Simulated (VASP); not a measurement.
# EuP2Pd2 (I4/mmm) in VASP: single point with PBEsol+U

Aim: the single point of EuP2Pd2 with PBEsol+U.

All numbers are computed with VASP 6.6.1; they aren't measurements. Logs are shortened: lines on timing, memory, paths and dates and some standing lists are left out, and cuts for length are marked.

**1. The cell of the first run**

The structure is tetragonal, space group I4/mmm (No. 139). Conventional cell: a = 4.157 Å, b = 4.157 Å, c = 9.724 Å, α = 90.00°, β = 90.00°, γ = 90.00°. Eu (site symmetry 4/mmm) has 10 P at 3.14 to 3.75 Å and 8 Pd at 3.20 Å and 4 Eu at 4.16 Å within 4.2 Å. Within 2.9 Å of P (site symmetry 4mm) lie 1 P at 2.22 Å and 4 Pd at 2.46 Å. Within 3.2 Å of Pd (site symmetry -4m2) lie 4 P at 2.46 Å and 4 Pd at 2.94 Å and 4 Eu at 3.20 Å.

**2. Single point, PBEsol+U, collinear spin, antiferromagnetic start**

INCAR reads:

```
PREC = Accurate
ENCUT = 520
EDIFF = 1E-6
ISMEAR = 0
SIGMA = 0.1
LREAL = F
LASPH = T
NELM = 150
ALGO = Normal
ISIF = 2
LWAVE = F
LCHARG = T
ISPIN = 2
MAGMOM = 7 -7 0 0 0 0 0 0 0 0
LORBIT = 11
LMAXMIX = 6
LDAU = T
LDAUTYPE = 2
LDAUL = 3 -1 -1
LDAUU = 6 0 0
LDAUJ = 0 0 0
LDAUPRINT = 1
GGA = PS
LVHAR = T
NBANDS = 62
KPAR = 4
```

KPOINTS reads:

```
regular mesh
0
Gamma
  8 8 8
```

POSCAR reads:

```
EuP2Pd2
1.0
    0.0000000000      4.1565038417      0.0000000000
    4.1565038417      0.0000000000      0.0000000000
    4.1565038417      4.1565038417     -9.7242946825
Eu P Pd
2 4 4
Direct
    0.0000000000      0.0000000000      0.0000000000
    0.0000000000      0.0000000000      0.5000000000
    0.3856157882      0.3856157882      0.6143842118
    0.6143842118      0.6143842118      0.3856157882
    0.3856157882      0.3856157882      0.1143842118
    0.6143842118      0.6143842118      0.8856157882
    0.2500000000      0.7500000000      0.7500000000
    0.7500000000      0.2500000000      0.7500000000
    0.2500000000      0.7500000000      0.2500000000
    0.7500000000      0.2500000000      0.2500000000
```

Potentials or basis: VASP PAW PBE potentials, release 64 (Eu, P, Pd).

Command:

```bash
cat potpaw_PBE.64/Eu/POTCAR potpaw_PBE.64/P/POTCAR potpaw_PBE.64/Pd/POTCAR > POTCAR
mpirun -np 4 vasp_std > vasp.out
```

OUTCAR:

```text
PREC = Accurate
   ENCUT = 520
   EDIFF = 1E-6
   ISMEAR = 0
   LREAL = F
   LASPH = T
   NELM = 150
   ISIF = 2
   ISPIN = 2
   LORBIT = 11
   GGA = PS

 ion  position               nearest neighbor table
   1  0.000  0.000  0.000-   6 3.14   6 3.14   6 3.14   5 3.14   6 3.14   5 3.14   5 3.14   5 3.14
                            10 3.20   7 3.20   9 3.20   8 3.20   8 3.20   9 3.20  10 3.20   7 3.20
   2  0.000  0.000  0.500-   4 3.14   4 3.14   4 3.14   3 3.14   4 3.14   3 3.14   3 3.14   3 3.14
                             8 3.20   9 3.20   7 3.20  10 3.20   8 3.20   9 3.20  10 3.20   7 3.20
   3  0.386  0.386  0.614-   4 2.22   7 2.46   8 2.46   7 2.46   8 2.46   2 3.14   2 3.14   2 3.14
                             2 3.14
   4  0.614  0.614  0.386-   3 2.22  10 2.46   9 2.46   9 2.46  10 2.46   2 3.14   2 3.14   2 3.14
                             2 3.14
   5  0.386  0.386  0.114-   6 2.22   9 2.46  10 2.46   9 2.46  10 2.46   1 3.14   1 3.14   1 3.14
                             1 3.14
   6  0.614  0.614  0.886-   5 2.22   8 2.46   7 2.46   7 2.46   8 2.46   1 3.14   1 3.14   1 3.14
                             1 3.14
   7  0.250  0.750  0.750-   3 2.46   3 2.46   6 2.46   6 2.46   8 2.94   8 2.94   8 2.94   8 2.94
                             2 3.20   1 3.20   1 3.20   2 3.20
   8  0.750  0.250  0.750-   3 2.46   3 2.46   6 2.46   6 2.46   7 2.94   7 2.94   7 2.94   7 2.94
                             2 3.20   1 3.20   1 3.20   2 3.20
   9  0.250  0.750  0.250-   5 2.46   4 2.46   5 2.46   4 2.46  10 2.94  10 2.94  10 2.94  10 2.94
                             1 3.20   2 3.20   1 3.20   2 3.20
  10  0.750  0.250  0.250-   5 2.46   4 2.46   5 2.46   4 2.46   9 2.94   9 2.94   9 2.94   9 2.94
                             1 3.20   2 3.20   1 3.20   2 3.20

  LATTYP: Found a simple tetragonal cell.
 ALAT       =     4.1565038417
 C/A-ratio  =     2.3395370371

  Lattice vectors:

 A1 = (   0.0000000000,   4.1565038417,   0.0000000000)
 A2 = (   4.1565038417,   0.0000000000,   0.0000000000)
 A3 = (   0.0000000000,   0.0000000000,  -9.7242946825)

Analysis of symmetry for initial positions (statically):
=====================================================================
 Subroutine PRICEL returns following result:

  LATTYP: Found a body centered tetragonal cell.
 ALAT       =     4.1565038417
 C/A-ratio  =     2.3395370371
[... 12 lines left out ...]
 Subroutine GETGRP returns: Found 16 space group operations
 (whereof 16 operations were pure point group operations)
 out of a pool of 16 trial point group operations.

The static configuration has the point symmetry D_4h.

Analysis of symmetry for dynamics (positions and initial velocities):
=====================================================================
 Subroutine PRICEL returns following result:

  LATTYP: Found a body centered tetragonal cell.
 ALAT       =     4.1565038417
 C/A-ratio  =     2.3395370371
[... 12 lines left out ...]
 Subroutine GETGRP returns: Found 16 space group operations
 (whereof 16 operations were pure point group operations)
 out of a pool of 16 trial point group operations.

The dynamic configuration has the point symmetry D_4h.

Analysis of structural, dynamic, and magnetic symmetry:
=====================================================================
 Subroutine PRICEL returns following result:

  LATTYP: Found a body centered tetragonal cell.
 ALAT       =     4.1565038417
 C/A-ratio  =     2.3395370371
[... 12 lines left out ...]
 Subroutine GETGRP returns: Found 16 space group operations
 (whereof 16 operations were pure point group operations)
 out of a pool of 16 trial point group operations.

The overall configuration has the point symmetry D_4h.

 Subroutine INISYM returns: Found 16 space group operations
 (whereof 16 operations are pure point group operations),
 and found     2 'primitive' translations

----------------------------------------------------------------------------------------

                                     Primitive cell

[... 189 lines left out ...]
 -0.0004  0.0000  0.0019 -0.0000 -0.0000  0.0000 -0.0000
  0.0000 -0.0000 -0.0000  0.0017  0.0000  0.0000  0.0000
  0.0000  0.0000 -0.0000  0.0000  0.0019  0.0000  0.0004
 -0.0000  0.0000  0.0000  0.0000  0.0000  0.0023 -0.0000
  0.0000 -0.0000 -0.0000  0.0000  0.0004 -0.0000  0.0015

spin component  2

  0.9658  0.0000  0.0084 -0.0000  0.0000  0.0000  0.0000
  0.0000  0.9563  0.0000 -0.0000  0.0000 -0.0000  0.0000
  0.0084  0.0000  0.9688 -0.0000  0.0000  0.0000  0.0000
 -0.0000 -0.0000 -0.0000  0.9718  0.0000 -0.0000 -0.0000
  0.0000  0.0000  0.0000  0.0000  0.9688  0.0000 -0.0084
  0.0000 -0.0000  0.0000 -0.0000  0.0000  0.9537  0.0000
  0.0000  0.0000  0.0000 -0.0000 -0.0084  0.0000  0.9658

 occupancies and eigenvectors

  o =  0.0013  v =  0.8346 -0.0000  0.5509 -0.0000 -0.0000  0.0000  0.0000  0.0000  0.0000  0.0000  0.0000  0.0000  0.0000  0.0000      0.0000  0.0000  0.0000  0.0000  0.0000  0.0000  0.0000  0.0000  0.0000  0.0000  0.0000  0.0000  0.0000  0.0000
  o =  0.0013  v =  0.0000 -0.0000  0.0000 -0.0000  0.5509  0.0000 -0.8346  0.0000  0.0000  0.0000  0.0000  0.0000  0.0000  0.0000      0.0000  0.0000  0.0000  0.0000  0.0000  0.0000  0.0000  0.0000  0.0000  0.0000  0.0000  0.0000  0.0000  0.0000
  o =  0.0017  v = -0.0000  0.0000 -0.0000 -1.0000 -0.0000  0.0000  0.0000  0.0000  0.0000  0.0000  0.0000  0.0000  0.0000  0.0000      0.0000  0.0000  0.0000  0.0000  0.0000  0.0000  0.0000  0.0000  0.0000  0.0000  0.0000  0.0000  0.0000  0.0000
  o =  0.0020  v =  0.0000  1.0000 -0.0000  0.0000  0.0000 -0.0000 -0.0000  0.0000  0.0000  0.0000  0.0000  0.0000  0.0000  0.0000      0.0000  0.0000  0.0000  0.0000  0.0000  0.0000  0.0000  0.0000  0.0000  0.0000  0.0000  0.0000  0.0000  0.0000
  o =  0.0022  v =  0.5509 -0.0000 -0.8346  0.0000 -0.0006  0.0000 -0.0004  0.0000  0.0000  0.0000  0.0000  0.0000  0.0000  0.0000      0.0000  0.0000  0.0000  0.0000  0.0000  0.0000  0.0000  0.0000  0.0000  0.0000  0.0000  0.0000  0.0000  0.0000
  o =  0.0022  v =  0.0004  0.0000 -0.0006  0.0000  0.8346  0.0000  0.5509  0.0000  0.0000  0.0000  0.0000  0.0000  0.0000  0.0000      0.0000  0.0000  0.0000  0.0000  0.0000  0.0000  0.0000  0.0000  0.0000  0.0000  0.0000  0.0000  0.0000  0.0000
  o =  0.0023  v =  0.0000 -0.0000 -0.0000 -0.0000  0.0000 -1.0000  0.0000  0.0000  0.0000  0.0000  0.0000  0.0000  0.0000  0.0000      0.0000  0.0000  0.0000  0.0000  0.0000  0.0000  0.0000  0.0000  0.0000  0.0000  0.0000  0.0000  0.0000  0.0000
  o =  0.9537  v =  0.0000  0.0000  0.0000  0.0000  0.0000  0.0000  0.0000  0.0000  0.0000  0.0000 -0.0000 -0.0000 -1.0000 -0.0000      0.0000  0.0000  0.0000  0.0000  0.0000  0.0000  0.0000  0.0000  0.0000  0.0000  0.0000  0.0000  0.0000  0.0000
  o =  0.9563  v =  0.0000  0.0000  0.0000  0.0000  0.0000  0.0000  0.0000  0.0000 -1.0000  0.0000  0.0000 -0.0000 -0.0000 -0.0000      0.0000  0.0000  0.0000  0.0000  0.0000  0.0000  0.0000  0.0000  0.0000  0.0000  0.0000  0.0000  0.0000  0.0000
  o =  0.9588  v =  0.0000  0.0000  0.0000  0.0000  0.0000  0.0000  0.0000  0.0000  0.0000  0.0000 -0.0000 -0.6420  0.0000 -0.7667      0.0000  0.0000  0.0000  0.0000  0.0000  0.0000  0.0000  0.0000  0.0000  0.0000  0.0000  0.0000  0.0000  0.0000
  o =  0.9588  v =  0.0000  0.0000  0.0000  0.0000  0.0000  0.0000  0.0000 -0.7667  0.0000  0.6420 -0.0000  0.0000  0.0000  0.0000      0.0000  0.0000  0.0000  0.0000  0.0000  0.0000  0.0000  0.0000  0.0000  0.0000  0.0000  0.0000  0.0000  0.0000
  o =  0.9718  v =  0.0000  0.0000  0.0000  0.0000  0.0000  0.0000  0.0000  0.0000 -0.0000 -0.0000 -1.0000 -0.0000  0.0000  0.0000      0.0000  0.0000  0.0000  0.0000  0.0000  0.0000  0.0000  0.0000  0.0000  0.0000  0.0000  0.0000  0.0000  0.0000
  o =  0.9759  v =  0.0000  0.0000  0.0000  0.0000  0.0000  0.0000  0.0000  0.0000  0.0000 -0.0000  0.0000 -0.7667  0.0000  0.6420      0.0000  0.0000  0.0000  0.0000  0.0000  0.0000  0.0000  0.0000  0.0000  0.0000  0.0000  0.0000  0.0000  0.0000
  o =  0.9759  v =  0.0000  0.0000  0.0000  0.0000  0.0000  0.0000  0.0000 -0.6420  0.0000 -0.7667  0.0000 -0.0000 -0.0000 -0.0000      0.0000  0.0000  0.0000  0.0000  0.0000  0.0000  0.0000  0.0000  0.0000  0.0000  0.0000  0.0000  0.0000  0.0000

 number of electron      93.9999992 magnetization       0.0000000

 Free energy of the ion-electron system (eV)
  ---------------------------------------------------
  ext. energy  EPLUGINS =         0.00000000
  ---------------------------------------------------
  free energy    TOTEN  =       -78.18628499 eV

  energy without entropy =      -78.16775670  energy(sigma->0) =      -78.17702084

 E-fermi :   8.1179     XC(G=0): -11.9855

 val. band max:        8.1173883482   @ k =   0.3750   0.2500   0.1250
 cond. band min:       8.1234688174   @ k =   0.0000   0.0000   0.0000
 fundamental gap:      0.0060804692
 Fermi energy:         8.1178978653

 spin component 1

 k-point     1 :       0.0000    0.0000    0.0000
  band No.  band energies     occupation
      1     -31.6729      1.00000
      2     -28.5919      1.00000
      3     -10.7397      1.00000
      4     -10.6422      1.00000
      5     -10.6422      1.00000
      6      -8.5850      1.00000
[... 2969 lines left out ...]
     58      12.3504      0.00000
     59      12.6837      0.00000

 [... further k-points ...]

 [bands above 59 left out]

------------------------ aborting loop because EDIFF is reached ----------------------------------------

  FORCE on cell =-STRESS in cart. coord.  units (eV):
  Direction    XX          YY          ZZ          XY          YZ          ZX
  --------------------------------------------------------------------------------------
  -------------------------------------------------------------------------------------
  Total        0.0689271      0.0689271      0.1095225      0.0000000     -0.0000000      0.0000000
  in kB        0.6573341      0.6573341      1.0444780      0.0000000     -0.0000000      0.0000000
  external PRESSURE =       0.7863821 kB  Pullay stress =       0.0000000 kB

 VOLUME and BASIS-vectors are now :
 -----------------------------------------------------------------------------
  energy-cutoff  :      520.00
  volume of cell :      168.00
      direct lattice vectors                 reciprocal lattice vectors
     0.000000000  4.156503842  0.000000000     0.000000000  0.240586810  0.102835222
     4.156503842  0.000000000  0.000000000     0.240586810  0.000000000  0.102835222
     4.156503842  4.156503842 -9.724294683     0.000000000  0.000000000 -0.102835222

 POSITION                                       TOTAL-FORCE (eV/Angst)
 -----------------------------------------------------------------------------------
      0.00000      0.00000      0.00000         0.000000     -0.000000     -0.000000
      2.07825      2.07825     -4.86215         0.000000     -0.000000     -0.000000
      4.15650      4.15650     -5.97445        -0.000000     -0.000000      0.007836
      4.15650      4.15650     -3.74984         0.000000      0.000000     -0.007836
      2.07825      2.07825     -1.11231        -0.000000     -0.000000      0.007836
      6.23476      6.23476     -8.61199         0.000000      0.000000     -0.007836
      6.23476      4.15650     -7.29322         0.000000      0.000000      0.000000
      4.15650      6.23476     -7.29322         0.000000      0.000000     -0.000000
      4.15650      2.07825     -2.43107         0.000000     -0.000000      0.000000
      2.07825      4.15650     -2.43107        -0.000000     -0.000000     -0.000000
 -----------------------------------------------------------------------------------
    total drift:                                0.000000     -0.000000      0.000000

  FREE ENERGIE OF THE ION-ELECTRON SYSTEM (eV)
  ---------------------------------------------------
  free  energy   TOTEN  =       -78.1862849874 eV

  energy  without entropy=      -78.1677567011  energy(sigma->0) =      -78.17702084

 total charge

# of ion       s       p       d       f       tot
--------------------------------------------------
    1        2.029   5.746   0.369   6.756  14.901
    2        2.029   5.746   0.369   6.756  14.901
    3        1.007   1.404   0.000   0.000   2.411
    4        1.007   1.404   0.000   0.000   2.411
    5        1.007   1.404   0.000   0.000   2.411
    6        1.007   1.404   0.000   0.000   2.411
    7        0.462   0.584   8.629   0.000   9.675
    8        0.462   0.584   8.629   0.000   9.675
    9        0.462   0.584   8.629   0.000   9.675
   10        0.462   0.584   8.629   0.000   9.675
--------------------------------------------------
tot          9.936  19.446  35.255  13.511  78.147

 magnetization (x)

# of ion       s       p       d       f       tot
--------------------------------------------------
    1       -0.012  -0.101   0.063   6.731   6.682
    2        0.012   0.101  -0.063  -6.731  -6.682
    3        0.004   0.017   0.000   0.000   0.021
    4        0.004   0.017   0.000   0.000   0.021
    5       -0.004  -0.017   0.000   0.000  -0.021
    6       -0.004  -0.017   0.000   0.000  -0.021
    7        0.000   0.000   0.000   0.000   0.000
    8        0.000   0.000   0.000   0.000   0.000
    9        0.000   0.000   0.000   0.000   0.000
   10        0.000   0.000   0.000   0.000   0.000
--------------------------------------------------
tot          0.000   0.000   0.000   0.000   0.000
```

It took 26 min on 4 MPI ranks of Intel Xeon Platinum 8259CL at 2.50GHz (Skylake/Cascade Lake), shared host; peak memory 1.2 GiB.

What came out:

```
Free energy                                           : -78.1863 eV
Pressure                                              : 0.1 GPa
Largest force                                         : 0.008 eV/Å
Band gap on the k mesh                                : zero (filled and empty bands overlap)
Net moment                                            : 0.00 μB per cell
Site moments                                          : Eu +6.68, -6.68; P +0.02, -0.02 (each value once); Pd +0.00 μB
Valence electrons inside the program's atomic spheres : Eu 14.90; P 2.41; Pd 9.68
```

Forces on the atoms (eV/Å):
```
Eu   0.000  0.000  0.000
Eu   0.000  0.000  0.000
P    0.000  0.000  0.008
P    0.000  0.000 -0.008
P    0.000  0.000  0.008
P    0.000  0.000 -0.008
Pd   0.000  0.000  0.000
Pd   0.000  0.000  0.000
Pd   0.000  0.000  0.000
Pd   0.000  0.000  0.000
```

Eigenvalues of the final occupation matrices:
```tsv
site	spin	trace	eigenvalues
site 1 f	1	6.75	0.95 0.96 0.96 0.96 0.97 0.98 0.98
site 1 f	2	0.01	0.00 0.00 0.00 0.00 0.00 0.00 0.00
site 2 f	1	0.01	0.00 0.00 0.00 0.00 0.00 0.00 0.00
site 2 f	2	6.75	0.95 0.96 0.96 0.96 0.97 0.98 0.98
```

Caveat: the PAW data sets were made with another functional, which shifts forces and pressure a little; spin-orbit coupling is left out, which moves the levels of the heavy elements.
